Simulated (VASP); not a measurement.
# Ag3Sb (Dyscrasite): cell size against the level of theory

Which functional gives the lattice of Ag3Sb (Dyscrasite) as experiment finds it, and is a dearer one worth its cost? The levels: PBEsol, LDA, PBE, r2SCAN and PBEsol + D3(BJ). LASPH is on for some levels and off for others; the table marks which. The start is a cell from a database of measured crystal structures.

Calculated with VASP 6.6.1; PBEsol; plane waves and PAW (Ag, Sb), in the first sound run; inputs show where later runs differ.

## Step 1: The structure

Before any relaxation, the start is as follows. The structure is orthorhombic, space group Pmm2 (No. 25). Conventional cell: a = 3.008 Å, b = 4.828 Å, c = 5.214 Å, α = 90.00°, β = 90.00°, γ = 90.00°. Ag has 4 Sb at 2.90 to 3.12 Å and 8 Ag at 2.95 to 3.01 Å nearest. Nearest to Ag lie 10 Ag at 2.95 to 3.06 Å and 2 Sb at 2.96 Å. Nearest to Ag lie 8 Ag at 2.96 to 3.06 Å and 4 Sb at 3.00 Å. Nearest to Sb lie 10 Ag at 2.90 to 3.12 Å and 2 Sb at 3.01 Å. Farther neighbours are not listed.

## Step 2: Relaxation with PBEsol

The start need not lie at this functional's minimum. ISIF = 3 frees volume, shape and positions, and EDIFFG sets the threshold on forces and stress at which the search stops. PBEsol restores the gradient expansion of exchange and is tuned for the cells of solids.

Input file INCAR:

```
SYSTEM = Ag3Sb
PREC = Accurate
ENCUT = 520
EDIFF = 1E-06
NELM = 100
ISMEAR = -1
SIGMA = 0.05
LREAL = .FALSE.
ALGO = Normal
GGA = PS
NBANDS = 25
LORBIT = 11
LWAVE = .FALSE.
LCHARG = .FALSE.
KPAR = 2
IBRION = 2
NSW = 60
ISIF = 3
EDIFFG = -0.01
```

Input file POSCAR:

```
Ag3Sb
1.0
    3.0080000000      0.0000000000      0.0000000000
    0.0000000000      4.8280000000      0.0000000000
    0.0000000000      0.0000000000      5.2140000000
Ag Sb
3 1
Direct
    0.5000000000      0.0000000000      0.5000000000
    0.0000000000      0.5000000000      0.6480800000
    0.5000000000      0.5000000000      0.1601600000
    0.0000000000      0.0000000000      0.9751200000
```

Input file KPOINTS:

```
Automatic mesh
0
Gamma
6 4 4
0 0 0
```

Potentials, in the order of the species: Ag and Sb (PBE family, release 64).

Launch:

```
> mpirun -np 2 vasp_std
```

The program printed:

```text
[banner, memory and clock lines left out]
running    2 mpi-ranks, on    1 nodes
 distrk:  each k-point on    1 cores,    2 groups
 distr:  one band on    1 cores,    1 groups

 POSCAR found type information on POSCAR AgSb
 POSCAR found :  2 types and       4 ions
|                                                                             |
|               ----> ADVICE to this user running VASP <----                  |
|                                                                             |
|     You enforced a specific xc type in the INCAR file but a different       |
|     [... a line on the potential file left out ...]
|     I HOPE YOU KNOW WHAT YOU ARE DOING!                                     |
|                                                                             |

 LDA part: xc-table for (Slater+PW92), standard interpolation
 POSCAR, INCAR and KPOINTS ok, starting setup
 FFT: planning ... GRIDC
 FFT: planning ... GRID_SOFT
 FFT: planning ... GRID
 WAVECAR not read
 entering main loop
       N       E                     dE             d eps       ncg     rms          rms(c)
DAV:   1     0.226781131504E+03    0.22678E+03   -0.18326E+04  1800   0.142E+03
DAV:   2    -0.973180507041E+01   -0.23651E+03   -0.22961E+03  1938   0.309E+02
DAV:   3    -0.152731703122E+02   -0.55414E+01   -0.54796E+01  2097   0.508E+01
DAV:   4    -0.153075192786E+02   -0.34349E-01   -0.34317E-01  1938   0.391E+00
DAV:   5    -0.153078410029E+02   -0.32172E-03   -0.32170E-03  2169   0.424E-01    0.935E+00
DAV:   6    -0.142268336735E+02    0.10810E+01   -0.46105E+00  1936   0.198E+01    0.635E+00
DAV:   7    -0.141970825561E+02    0.29751E-01   -0.13361E-01  1868   0.262E+00    0.368E+00
DAV:   8    -0.141814882316E+02    0.15594E-01   -0.25233E-02  1918   0.695E-01    0.185E-01
DAV:   9    -0.141804955568E+02    0.99267E-03   -0.29910E-03  1865   0.385E-01    0.139E-01
DAV:  10    -0.141804379859E+02    0.57571E-04   -0.46768E-04  1979   0.142E-01    0.414E-02
DAV:  11    -0.141804374260E+02    0.55993E-06   -0.18064E-05  2032   0.501E-02    0.126E-02
DAV:  12    -0.141804382306E+02   -0.80462E-06   -0.34722E-06  1587   0.138E-02
   1 F= -.14180438E+02 E0= -.14172841E+02  d E =-.141804E+02
 curvature:   0.00 expect dE= 0.000E+00 dE for cont linesearch  0.000E+00
 trial: gam= 0.00000 g(F)=  0.136E-01 g(S)=  0.120E-01 ort = 0.000E+00 (trialstep = 0.100E+01)
 search vector abs. value=  0.255E-01
 bond charge predicted
       N       E                     dE             d eps       ncg     rms          rms(c)
DAV:   1    -0.142320172825E+02   -0.51580E-01   -0.46988E+00  1841   0.128E+01    0.982E-01
DAV:   2    -0.142108637558E+02    0.21154E-01   -0.53641E-02  1974   0.198E+00    0.522E-01
DAV:   3    -0.142016369552E+02    0.92268E-02   -0.90687E-03  1911   0.781E-01    0.149E-01
DAV:   4    -0.142011470292E+02    0.48993E-03   -0.11789E-03  2019   0.251E-01    0.103E-01
DAV:   5    -0.142011521134E+02   -0.50842E-05   -0.36885E-05  1922   0.548E-02    0.318E-02
DAV:   6    -0.142011513510E+02    0.76233E-06   -0.78360E-06  1961   0.342E-02
   2 F= -.14201151E+02 E0= -.14193469E+02  d E =-.207131E-01
[... from here on, the cycles between the ionic steps are left out ...]
   3 F= -.14214542E+02 E0= -.14206778E+02  d E =-.341034E-01
   4 F= -.14214807E+02 E0= -.14207075E+02  d E =-.343687E-01
   5 F= -.14214799E+02 E0= -.14207075E+02  d E =-.343608E-01
   6 F= -.14215114E+02 E0= -.14207486E+02  d E =-.314995E-03
   7 F= -.14215114E+02 E0= -.14207483E+02  d E =-.315420E-03
   8 F= -.14215386E+02 E0= -.14207912E+02  d E =-.271318E-03
   9 F= -.14215401E+02 E0= -.14207961E+02  d E =-.286205E-03
  10 F= -.14215401E+02 E0= -.14207969E+02  d E =-.286981E-03
  11 F= -.14215400E+02 E0= -.14207980E+02  d E =-.285800E-03
  12 F= -.14215401E+02 E0= -.14207978E+02  d E =-.286709E-03
  13 F= -.14215402E+02 E0= -.14207974E+02  d E =-.287191E-03
  14 F= -.14215470E+02 E0= -.14208062E+02  d E =-.681355E-04
 ZBRENT: can't locate minimum, use default step
 trial-energy change:   -0.000068  1 .order   -0.000068   -0.000077   -0.000059
 step:   5.6560(harm=  6.1087)  dis= 0.00528  next Energy=   -14.215567 (dE=-0.166E-03)
 bond charge predicted
       N       E                     dE             d eps       ncg     rms          rms(c)
DAV:   1    -0.142158034664E+02   -0.33376E-03   -0.31554E-01  1807   0.304E+00    0.125E-01
DAV:   2    -0.142156444875E+02    0.15898E-03   -0.25580E-03  2055   0.438E-01    0.583E-02
DAV:   3    -0.142155649181E+02    0.79569E-04   -0.91148E-05  1942   0.725E-02    0.276E-02
DAV:   4    -0.142155423547E+02    0.22563E-04   -0.37016E-05  1921   0.475E-02    0.104E-02
DAV:   5    -0.142155425025E+02   -0.14786E-06   -0.24651E-06  1497   0.135E-02
  15 F= -.14215543E+02 E0= -.14208188E+02  d E =-.140866E-03
 curvature:  -4.16 expect dE=-0.908E-04 dE for cont linesearch -0.112E-05
 trial: gam= 0.36739 g(F)=  0.700E-05 g(S)=  0.148E-04 ort =-0.448E-05 (trialstep = 0.226E+01)
 search vector abs. value=  0.286E-04
 reached required accuracy - stopping structural energy minimisation
```

The job ended after 75 s (2 MPI ranks of Intel Xeon 6975P-C (Granite Rapids), shared host; peak memory 0.42 GiB).

The logs omit lines about the potential files and the build; timing stands in the text.

Parts of OUTCAR (step 2):

```text
ion  position               nearest neighbor table
   1  0.500  0.000  0.500-   4 2.90   4 2.90   2 2.95   2 2.95   2 2.95   2 2.95   3 2.99   3 2.99
                             4 3.12   4 3.12
   2  0.000  0.500  0.648-   1 2.95   1 2.95   1 2.95   1 2.95   3 2.96   3 2.96   4 2.96   4 2.96
                             3 3.06   3 3.06
   3  0.500  0.500  0.160-   2 2.96   2 2.96   1 2.99   1 2.99   4 3.00   4 3.00   4 3.00   4 3.00
                             2 3.06   2 3.06
   4  0.000  0.000  0.975-   1 2.90   1 2.90   2 2.96   2 2.96   3 3.00   3 3.00   3 3.00   3 3.00
                             1 3.12   1 3.12

  LATTYP: Found a simple orthorhombic cell.
 ALAT       =     3.0080000000
 B/A-ratio  =     1.6050531915
 C/A-ratio  =     1.7333776596

 Subroutine GETGRP returns: Found  4 space group operations
 (whereof  4 operations were pure point group operations)

The static configuration has the point symmetry C_2v.

 Found     36 irreducible k-points:

   k-points           NKPTS =     36   k-points in BZ     NKDIM =     36   number of bands    NBANDS=     25

   dimension x,y,z NGX =    24 NGY =   36 NGZ =   40
   dimension x,y,z NGXF=    48 NGYF=   72 NGZF=   80

   ENCUT  =  520.0 eV  38.22 Ry    6.18 a.u.   5.59  8.98  9.69*2*pi/ulx,y,z

   NELECT =      38.0000    total number of electrons

 k-points in reciprocal lattice and weights: Automatic mesh
   0.00000000  0.00000000  0.00000000       0.010
   0.16666667  0.00000000  0.00000000       0.021
   0.33333333  0.00000000  0.00000000       0.021
   0.50000000  0.00000000  0.00000000       0.010
   0.00000000  0.25000000  0.00000000       0.021
   0.16666667  0.25000000  0.00000000       0.042
   0.33333333  0.25000000  0.00000000       0.042
   0.50000000  0.25000000  0.00000000       0.021
   0.00000000  0.50000000  0.00000000       0.010
[...]
0.33333333  0.50000000  0.50000000       0.021
   0.50000000  0.50000000  0.50000000       0.010

 average (electrostatic) potential at core
       1 -70.3625       2 -70.1785       3 -70.3420       4 -83.9257

 E-fermi :   8.9113

 k-point     1 :       0.0000    0.0000    0.0000
  band No.  band energies     occupation
    ...
     15       5.6124      2.00000
     16       5.6569      2.00000
     17       5.8799      2.00000
     18       6.1624      2.00000
     19       6.9980      2.00000
     20       9.3296      0.00046
     21      12.7407      0.00000
     22      13.2100      0.00000
     23      13.3732      0.00000
     24      15.3718      0.00000
    ...

 k-point     2 :       0.1667    0.0000    0.0000
  band No.  band energies     occupation
    ...
     15       5.1795      2.00000
     16       5.2006      2.00000
     17       6.5811      2.00000
     18       7.0408      2.00000
     19       7.2467      2.00000
     20       9.6937      0.00000
     21      10.0804      0.00000
     22      13.8773      0.00000
     23      13.9260      0.00000
     24      15.6636      0.00000
    ...

 k-point     3 :       0.3333    0.0000    0.0000
  band No.  band energies     occupation
    ...
     16       5.2305      2.00000
     17       6.4383      2.00000
     18       8.1102      2.00000
     19       8.4669      1.99972
     20       8.8108      1.76346
     21      10.8735      0.00000
     22      13.5061      0.00000
     23      13.9672      0.00000
     24      14.2934      0.00000
     25      15.5693      0.00000

  Total        0.0252249      0.0164711      0.0179071      0.0000000      0.0000000      0.0000000
  in kB        0.5372011      0.3507762      0.3813588      0.0000000      0.0000000      0.0000000
  external PRESSURE =       0.4231120 kB  Pullay stress =       0.0000000 kB

  energy-cutoff  :      520.00
  volume of cell :       75.23
      direct lattice vectors                 reciprocal lattice vectors
     3.085242902  0.000000000  0.000000000     0.324123588  0.000000000  0.000000000
     0.000000000  4.769094042  0.000000000     0.000000000  0.209683431  0.000000000
     0.000000000  0.000000000  5.113018155     0.000000000  0.000000000  0.195579200

 POSITION                                       TOTAL-FORCE (eV/Angst)
 -----------------------------------------------------------------------------------
      1.54262      0.00000      2.51673         0.000000      0.000000      0.008734
      0.00000      2.38455      3.28785         0.000000      0.000000     -0.007725
      1.54262      2.38455      0.83533         0.000000      0.000000      0.001561
      0.00000      0.00000      5.03495         0.000000      0.000000     -0.002570
 -----------------------------------------------------------------------------------
    total drift:                                0.000000      0.000000     -0.000335

  FREE ENERGIE OF THE ION-ELECTRON SYSTEM (eV)
  ---------------------------------------------------
  free  energy   TOTEN  =       -14.2155425025 eV

  energy  without entropy=      -14.2008339334  energy(sigma->0) =      -14.20818822

 reached required accuracy - stopping structural energy minimisation

 total charge
# of ion       s       p       d       tot
------------------------------------------
    1        0.391   0.308   9.163   9.862
    2        0.401   0.293   9.145   9.839
    3        0.402   0.299   9.158   9.859
    4        1.216   1.122   0.055   2.393
--------------------------------------------------
tot          2.410   2.022  27.521  31.953

[... 3 further parts left out ...]
```

CONTCAR:

```
Ag3Sb
   1.00000000000000
     3.0852429024895685    0.0000000000000000    0.0000000000000000
     0.0000000000000000    4.7690940419826244    0.0000000000000000
     0.0000000000000000    0.0000000000000000    5.1130181546617965
  Ag              Sb
     3     1
Direct
     0.5000000000000000    0.0000000000000000    0.4922192260850011
     0.0000000000000000    0.5000000000000000    0.6430355497642148
     0.5000000000000000    0.5000000000000000    0.1633732607009737
     0.0000000000000000    0.0000000000000000    0.9847319634498050
```

The k-mesh is coarse for a metal. The PAW data sets were made with PBE, which is usual practice but a small mismatch for other functionals. The run keeps the 4 symmetry operations of its start, so it cannot find a distortion of lower symmetry.

The steps of the relaxation:

```csv
step,energy less that of the first step (eV),largest force (eV/Å),pressure (GPa),volume (Å³)
1,0.0000,0.3307,-0.14,75.72
2,-0.0207,0.2078,-0.15,75.53
3,-0.0341,0.0376,0.22,75.13
4,-0.0344,0.0173,0.16,75.18
5,-0.0344,0.0221,0.15,75.19
6,-0.0347,0.0178,-0.17,75.44
7,-0.0347,0.0181,-0.16,75.43
8,-0.0349,0.0238,-0.04,75.32
9,-0.0350,0.0271,0.01,75.29
10,-0.0350,0.0277,0.01,75.29
11,-0.0350,0.0291,0.01,75.28
12,-0.0350,0.0288,0.01,75.28
13,-0.0350,0.0283,0.01,75.29
14,-0.0350,0.0209,0.02,75.27
15,-0.0351,0.0087,0.04,75.23
```

```csv
"conventional cell, symmetrised",before,after,change
a (Å),3.008,3.085,+2.6 %
b (Å),4.828,4.769,-1.2 %
c (Å),5.214,5.113,-1.9 %
volume (Å³/atom),18.93,18.81,-0.6 %
```

The atoms that moved most (Å, as changes of fractional coordinates times the final cell):

```csv
atom,dx,dy,dz,length
Sb4,0.000,0.000,0.049,0.049
Ag1,0.000,0.000,-0.040,0.040
Ag2,0.000,0.000,-0.026,0.026
Ag3,0.000,0.000,0.016,0.016
```

Final coordinates:

```xyz
4
Lattice="3.0852 0.0000 0.0000 0.0000 4.7691 0.0000 0.0000 0.0000 5.1130" Properties=species:S:1:pos:R:3 pbc="T T T"
Ag    1.5426    0.0000    2.5167
Ag    0.0000    2.3845    3.2879
Ag    1.5426    2.3845    0.8353
Sb    0.0000    0.0000    5.0350
```

This step gave:

```yaml
electrons: 38
bands: 25
irreducible_k_points: 36
symmetry_operations: 4
free_energy_toten: -14.22 eV
energy_at_zero_smearing: -14.21 eV
fermi_energy: 8.911 eV
pressure: 0.04231 GPa
metallic: yes
scf_cycles_over_all_ionic_steps: 78
```

It ends with a largest force of 0.009 eV/Å and a pressure of 0.04 GPa. The volume lies -0.6 % from that of the database's start, which holds the thermal and zero-point expansion of its experiment. The conventional cell has a = 3.085, b = 4.769 and c = 5.113 Å.

(Continued in part 2 of 3.)

[Lines on the potential files, build, host, timing and source positions are cut from VASP's logs without a mark.]

[Logs are printed without paths, hosts, clocks, repeated set-up lines and the standing remarks that a program may print on its own settings, such as how far it seeks lower states.]

[Hosts, paths, dates, database ids (printed as entryN), source tags and the programs' standing remarks are cut or masked in the printed files.]

[A measured line is paired with the nearest computed mode of its activity, which favours agreement.]

[In band tables of VASP the shares of atoms and orbitals are scaled to a sum of 1 inside the atoms' spheres.]
